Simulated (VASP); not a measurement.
# La4Co4Si12F (a cell with a defect) in VASP: single point with PBEsol

Aim: the single point of La4Co4Si12F (a cell with a defect) with PBEsol.

Everything below comes from runs of VASP 6.6.1. Logs are shortened: lines on timing, memory, paths and dates and some standing lists are left out, and cuts for length are marked.

**1. The cell of the first run**

The cell holds a defect, 21 atoms: a = 5.850 Å, b = 5.850 Å, c = 9.567 Å, α = 90.00°, β = 90.00°, γ = 90.00°.

**2. Single point, PBEsol**

INCAR

```
SYSTEM = La4Co4Si12F
  ALGO = Normal
  EDIFF = 1E-7
  ENCUT = 520
  GGA = PS
  ISIF = 2
  ISMEAR = 0
  LASPH = .TRUE.
  LCHARG = .FALSE.
  LREAL = Auto
  LWAVE = .FALSE.
  NBANDS = 84
  NELM = 100
  PREC = Accurate
  SIGMA = 0.05
```

KPOINTS

```
Automatic mesh
0
Gamma
  4 4 2
  0.5 0.5 0.5
```

POSCAR

```
La4Co4Si12F
1.0
    4.1367535661     -4.1367535661      0.0000000000
   -4.1367535661     -4.1367535661      0.0000000000
    0.0000000000      0.0000000000     -9.5671083186
Co La Si F
4 4 12 1
Direct
    0.0003669131      0.0002095849      0.3392409415
    0.5003550524      0.0002200385      0.8359191306
    0.5003772552      0.5002070837      0.3392437867
    0.0003559614      0.5002205056      0.8372543088
    0.0003517133      0.5001985199      0.5071686228
    0.5003357173      0.5001955969      0.9957422736
    0.5003603932      1.0002333308      0.5022286865
    0.0003630067      1.0002095107      0.9957430564
    0.0003508881      0.0002081375      0.5746930422
    0.5003559989      0.0001975140      0.0658591665
    0.5003362741      0.5002160581      0.5746958320
    0.0002911804      0.5001645024      0.0658902495
    0.2739584125      0.2266245719      0.2398728625
    0.7497073728      0.2495384102      0.7399729380
    0.7267652464      0.7738174667      0.2398816839
    0.2510349061      0.7508745181      0.7399636824
    0.7267759943      0.2266290511      0.2398622853
    0.2509921942      0.2495274511      0.7399685535
    0.2739726606      0.7738251802      0.2398954142
    0.7496657460      0.7508627409      0.7399694673
    0.0004328339      0.5002195919      0.2681475835
```

Potentials or basis: VASP PAW PBE potentials, release 64 (Co, La, Si, F).

Command:

```console
$ cat potpaw_PBE.64/Co/POTCAR potpaw_PBE.64/La/POTCAR potpaw_PBE.64/Si/POTCAR potpaw_PBE.64/F/POTCAR > POTCAR
$ mpirun -np 1 vasp_std > vasp.out
```

OUTCAR:

```text
SYSTEM = La4Co4Si12F
   EDIFF = 1E-7
   ENCUT = 520
   GGA = PS
   ISIF = 2
   ISMEAR = 0
   LASPH = .TRUE.
   LREAL = Auto
   NELM = 100
   PREC = Accurate

 ion  position               nearest neighbor table
   1  0.000  0.000  0.339-   9 2.25  19 2.28  15 2.28  13 2.28  17 2.28   8 3.29   7 3.31   7 3.31
                             5 3.34   5 3.34
   2  0.500  0.000  0.836-  10 2.20  14 2.26  20 2.26  18 2.26  16 2.26   7 3.19   6 3.30   8 3.30
                             8 3.30   6 3.30
   3  0.500  0.500  0.339-  11 2.25  17 2.28  15 2.28  13 2.28  19 2.28   6 3.29   7 3.31   7 3.31
                             5 3.34   5 3.34
   4  0.000  0.500  0.837-  12 2.19  14 2.27  18 2.27  20 2.27  16 2.27   5 3.16   6 3.29   8 3.29
                             8 3.29   6 3.29
   5  0.000  0.500  0.507-  21 2.29  11 3.00   9 3.00   9 3.00  11 3.00  18 3.04  14 3.04  16 3.04
                            20 3.04   4 3.16   3 3.34   1 3.34   1 3.34   3 3.34  17 3.42  13 3.42
   6  0.500  0.500  0.996-  12 3.00  10 3.00  10 3.00  12 3.00  13 3.13  17 3.13  19 3.13  15 3.13
                            16 3.20  20 3.20  18 3.20  14 3.20   3 3.29   4 3.29   4 3.29   2 3.30
   7  0.500  0.000  0.502-  11 3.01   9 3.01   9 3.01  11 3.01  18 3.07  14 3.07  16 3.07  20 3.07
                            19 3.13  13 3.13  15 3.13  17 3.13   2 3.19   3 3.31   1 3.31   1 3.31
   8  0.000  0.000  0.996-  12 3.00  10 3.00  10 3.00  12 3.00  17 3.13  13 3.13  15 3.13  19 3.13
                            18 3.20  14 3.20  16 3.20  20 3.20   1 3.29   4 3.29   4 3.29   2 3.30
   9  0.000  0.000  0.575-   1 2.25  18 2.60  14 2.60  16 2.60  20 2.60   5 3.00   5 3.00   7 3.01
[... 8 lines left out ...]
                             8 3.13   7 3.13   5 3.42
  14  0.750  0.250  0.740-   2 2.26   4 2.27   9 2.60  11 2.60  20 2.92  18 2.92  18 2.93  20 2.93
                             5 3.04   7 3.07   8 3.20   6 3.20
  15  0.727  0.774  0.240-  21 2.28   1 2.28   3 2.28  10 2.51  19 2.65  17 2.65  12 2.81   8 3.13
                             6 3.13   7 3.13   5 3.42
  16  0.251  0.751  0.740-   2 2.26   4 2.27  11 2.60   9 2.60  20 2.92  18 2.92  18 2.93  20 2.93
                             5 3.04   7 3.07   6 3.20   8 3.20
  17  0.727  0.227  0.240-  21 2.28   3 2.28   1 2.28  10 2.51  15 2.65  13 2.65  12 2.81   6 3.13
                             8 3.13   7 3.13   5 3.42
  18  0.251  0.250  0.740-   2 2.26   4 2.27   9 2.60  11 2.60  16 2.92  14 2.92  14 2.93  16 2.93
                             5 3.04   7 3.07   8 3.20   6 3.20
  19  0.274  0.774  0.240-  21 2.28   1 2.28   3 2.28  10 2.51  15 2.65  13 2.65  12 2.81   8 3.13
                             6 3.13   7 3.13   5 3.42
  20  0.750  0.751  0.740-   2 2.26   4 2.27  11 2.60   9 2.60  16 2.92  14 2.92  14 2.93  16 2.93
                             5 3.04   7 3.07   6 3.20   8 3.20
  21  0.000  0.500  0.268-  12 1.94  13 2.28  19 2.28  17 2.28  15 2.28   5 2.29

  LATTYP: Found a simple tetragonal cell.
 ALAT       =     5.8502529974
 C/A-ratio  =     1.6353324075

  Lattice vectors:

 A1 = (   4.1367535661,  -4.1367535661,   0.0000000000)
 A2 = (  -4.1367535661,  -4.1367535661,   0.0000000000)
 A3 = (   0.0000000000,   0.0000000000,  -9.5671083186)

Analysis of symmetry for initial positions (statically):
=====================================================================
 Subroutine PRICEL returns:
 Original cell was already a primitive cell.

 Routine SETGRP: Setting up the symmetry group for a
 simple tetragonal supercell.

 Subroutine GETGRP returns: Found  1 space group operations
 (whereof  1 operations were pure point group operations)
 out of a pool of 16 trial point group operations.

The static configuration has the point symmetry C_1 .

Analysis of symmetry for dynamics (positions and initial velocities):
=====================================================================
 Subroutine PRICEL returns:
 Original cell was already a primitive cell.

 Routine SETGRP: Setting up the symmetry group for a
 simple tetragonal supercell.

 Subroutine GETGRP returns: Found  1 space group operations
 (whereof  1 operations were pure point group operations)
 out of a pool of 16 trial point group operations.

The dynamic configuration has the point symmetry C_1 .

 Subroutine INISYM returns: Found  1 space group operations
 (whereof  1 operations are pure point group operations),
 and found     1 'primitive' translations

----------------------------------------------------------------------------------------

                                     Primitive cell

  volume of cell :     327.4387
[... 63 lines left out ...]

 Generating k-lattice:

  Cartesian coordinates                     Fractional coordinates (reciprocal lattice)
     0.030216932 -0.030216932  0.000000000     0.250000000  0.000000000  0.000000000
    -0.030216932 -0.030216932  0.000000000     0.000000000  0.250000000  0.000000000
     0.000000000  0.000000000 -0.052262396     0.000000000  0.000000000  0.500000000

  Length of vectors
     0.042733195  0.042733195  0.052262396

  Shift w.r.t. Gamma in fractional coordinates (k-lattice)
     0.500000000  0.500000000  0.500000000

 Subroutine IBZKPT returns following result:
 ===========================================

 Found     16 irreducible k-points:

 Following reciprocal coordinates:
            Coordinates               Weight
  0.125000  0.125000  0.250000      2.000000
 -0.125000  0.125000  0.250000      2.000000
 -0.125000 -0.125000  0.250000      2.000000
  0.125000 -0.125000  0.250000      2.000000
  0.375000  0.125000  0.250000      2.000000
 -0.125000  0.375000  0.250000      2.000000
[... 8 lines left out ...]
 -0.375000 -0.375000  0.250000      2.000000
  0.375000 -0.375000  0.250000      2.000000
   k-points           NKPTS =     16   k-points in BZ     NKDIM =     16   number of bands    NBANDS=     84
   number of dos      NEDOS =    301   number of ions     NIONS =     21
   total plane-waves  NPLWV = 165888
   dimension x,y,z NGX =    48 NGY =   48 NGZ =   72
   dimension x,y,z NGXF=    96 NGYF=   96 NGZF=  144
   ions per type =               4   4  12   1
   NGX,Y,Z   is equivalent  to a cutoff of  13.64, 13.64, 12.51 a.u.
   NGXF,Y,Z  is equivalent  to a cutoff of  27.28, 27.28, 25.02 a.u.
 SYSTEM =  La4Co4Si12F
   PREC   = accura    normal or accurate (medium, high low for compatibility)
   ISTART =      0    job   : 0-new  1-cont  2-samecut
   ICHARG =      2    charge: 1-file 2-atom 10-const
   ISPIN  =      1    spin polarized calculation?
   LNONCOLLINEAR =      F non collinear calculations
   LSORBIT =      F    spin-orbit coupling
   LASPH  =      T    aspherical Exc in radial PAW
   ENCUT  =  520.0 eV  38.22 Ry    6.18 a.u.  10.88 10.88 17.79*2*pi/ulx,y,z
   NELM   =    100;   NELMIN=  2; NELMDL= -5     # of ELM steps
   EDIFF  = 0.1E-06   stopping-criterion for ELM
   LREAL  =      T    real-space projection
   EDIFFG = 0.1E-05   stopping-criterion for IOM
   NSW    =      0    number of steps for IOM
   IBRION =     -1    ionic relax: 0-MD 1-quasi-New 2-CG
   NFREE  =      0    steps in history (QN), initial steepest desc. (CG)
   ISIF   =      2    stress and relaxation
   ISYM   =      2    0-nonsym 1-usesym 2-fastsym
   POTIM  = 0.5000    time-step for ionic-motion
   TEBEG  =    0.0;   TEEND  =   0.0 temperature during run
   PSTRESS=    0.0 pullay stress
   NELECT =     135.0000    total number of electrons
   NUPDOWN=      -1.0000    fix difference up-down
   EMIN   =  10.00;   EMAX   =-10.00  energy-range for DOS
   EFERMI =   0.00;   METHOD = LEGACY
   ISMEAR =     0;   SIGMA  =   0.05  broadening in eV -4-tet -1-fermi 0-gaus
   EFERMI_NEDOS =   21; number of points for ismear=-14 and -15
   IALGO  =     38    algorithm
   IMIX   =      4    mixing-type and parameters
     AMIX     =   0.40;   BMIX     =  1.00
     AMIX_MAG =   1.60;   BMIX_MAG =  1.00
  volume/ion in A,a.u.               =      15.59       105.22
  Fermi-wavevector in a.u.,A,eV,Ry     =   1.218455  2.302546 20.199646  1.484632
  Thomas-Fermi vector in A             =   2.353741
   LORBIT       =      0    0 simple, 1 ext, 2 COOP (PROOUT), +10 PAW based schemes
   GGA     = PS    functional components
   LHFCALC =     F    Hartree Fock is set to
   AEXX    =    0.0000 exact exchange contribution
   IVDW    =     0    specifies the selected vdW correction
   LEPSILON=     F    determine dielectric tensor
   LRPA    =     F    only Hartree local field effects (RPA)
 non-spin polarized calculation
 Gauss-broadening in eV      SIGMA  =   0.05
  energy-cutoff  :      520.00
  volume of cell :      327.44
 maximum number of plane-waves:      8820
 NGX is ok and might be reduce to    48
   NGX = 21   NGY = 21   NGZ = 35

 number of electron     135.0000024 magnetization

 Free energy of the ion-electron system (eV)
  ---------------------------------------------------
  ext. energy  EPLUGINS =         0.00000000
  ---------------------------------------------------
  free energy    TOTEN  =      -139.04631219 eV

  energy without entropy =     -139.02825928  energy(sigma->0) =     -139.03728573

 E-fermi :  10.2169     XC(G=0): -11.5180

 val. band max:       10.0992985806   @ k =  -0.1250  -0.1250   0.2500
 cond. band min:      10.2235696086   @ k =  -0.3750   0.1250  -0.2500
 fundamental gap:      0.1242710280
 Fermi energy:        10.2169093733

 k-point     1 :       0.1250    0.1250    0.2500
  band No.  band energies     occupation
      1     -21.6771      2.00000
      2     -21.6682      2.00000
      3     -21.6215      2.00000
      4     -21.5887      2.00000
      5     -16.3724      2.00000
      6      -6.0438      2.00000
[... 1301 lines left out ...]
     78      12.2521      0.00000
     79      12.3799      0.00000
 [bands above 79 left out]

------------------------ aborting loop because EDIFF is reached ----------------------------------------

  FORCE on cell =-STRESS in cart. coord.  units (eV):
  Direction    XX          YY          ZZ          XY          YZ          ZX
  --------------------------------------------------------------------------------------
  -------------------------------------------------------------------------------------
  Total       10.2774335     10.2766300      9.7377029     -0.0003519     -0.0006078      0.0007686
  in kB       50.2881049     50.2841735     47.6471707     -0.0017220     -0.0029742      0.0037610
  external PRESSURE =      49.4064830 kB  Pullay stress =       0.0000000 kB

 VOLUME and BASIS-vectors are now :
 -----------------------------------------------------------------------------
  energy-cutoff  :      520.00
  volume of cell :      327.44
      direct lattice vectors                 reciprocal lattice vectors
     4.136753566 -4.136753566  0.000000000     0.120867727 -0.120867727  0.000000000
    -4.136753566 -4.136753566  0.000000000    -0.120867727 -0.120867727  0.000000000
     0.000000000  0.000000000 -9.567108319     0.000000000  0.000000000 -0.104524791

 POSITION                                       TOTAL-FORCE (eV/Angst)
 -----------------------------------------------------------------------------------
      0.00065     -0.00238     -3.24555        -0.000586     -0.000155      0.004056
      2.06894     -2.07076     -7.99733         0.000179      0.000024     -0.006757
      0.00070     -4.13917     -3.24558        -0.000326      0.000040      0.004186
     -2.06782     -2.07076     -8.01010         0.000161     -0.000170      0.008580
     -2.06774     -2.07065     -4.85214        -0.001154      0.000142      0.000882
      0.00058     -4.13895     -9.52637        -0.000535     -0.000358      0.002917
[... 13 lines left out ...]
     -0.00495     -6.20732     -7.07937         0.005454     -0.000461      0.005237
     -2.06749     -2.07108     -2.56540         0.000297     -0.001421     -0.030383
 -----------------------------------------------------------------------------------
    total drift:                               -0.000583      0.000812     -0.003483

  FREE ENERGIE OF THE ION-ELECTRON SYSTEM (eV)
  ---------------------------------------------------
  free  energy   TOTEN  =      -139.0463121888 eV

  energy  without entropy=     -139.0282592784  energy(sigma->0) =     -139.03728573
```

Run time: 20 min. Hardware: 1 thread of Intel Xeon Platinum 8488C (Sapphire Rapids), shared host; peak memory 0.58 GiB.

What came out:

```yaml
Free_energy: -139.0463 eV
Pressure: 4.9 GPa
Largest_force: 0.030 eV/Å
Band_gap_on_the_k_mesh: zero (an odd number of electrons rules out a gap without spin polarisation)
```

Forces in eV/Å, atoms in the order of the input:
```
Co  -0.001  0.000  0.004
Co   0.000  0.000 -0.007
Co   0.000  0.000  0.004
Co   0.000  0.000  0.009
La  -0.001  0.000  0.001
La  -0.001  0.000  0.003
La   0.000  0.000 -0.003
La   0.001  0.001  0.003
Si   0.000  0.000 -0.016
Si   0.000  0.000 -0.007
Si   0.001 -0.001 -0.016
Si   0.000 -0.001  0.013
Si   0.017  0.001  0.005
Si  -0.001 -0.004  0.005
Si  -0.017  0.001  0.006
Si   0.000  0.005  0.004
Si   0.000  0.017  0.006
Si  -0.005 -0.001  0.005
Si   0.000 -0.017  0.006
Si   0.005  0.000  0.005
F    0.000 -0.001 -0.030
```

Levels at points of the mesh, in eV from the Fermi level:
| k point | band 64 | band 65 | band 66 | band 67 | band 68 | band 69 | band 70 | band 71 |
| --- | --- | --- | --- | --- | --- | --- | --- | --- |
| (0.12, 0.12, 0.25) | -1.01 | -0.93 | -0.25 | -0.12 | 0.04 | 0.32 | 0.82 | 0.88 |

Caveat: the PAW data sets were made with another functional, which shifts forces and pressure a little; spin-orbit coupling is left out, which moves the levels of the heavy elements; an odd number of electrons without spin polarisation forces a metal; a magnetic or distorted state may lie lower. Spin polarisation is off, so any magnetic state and its effect on volume and gap are missing.

The gap in the log of VASP goes by the Fermi energy; the results here count the filled bands.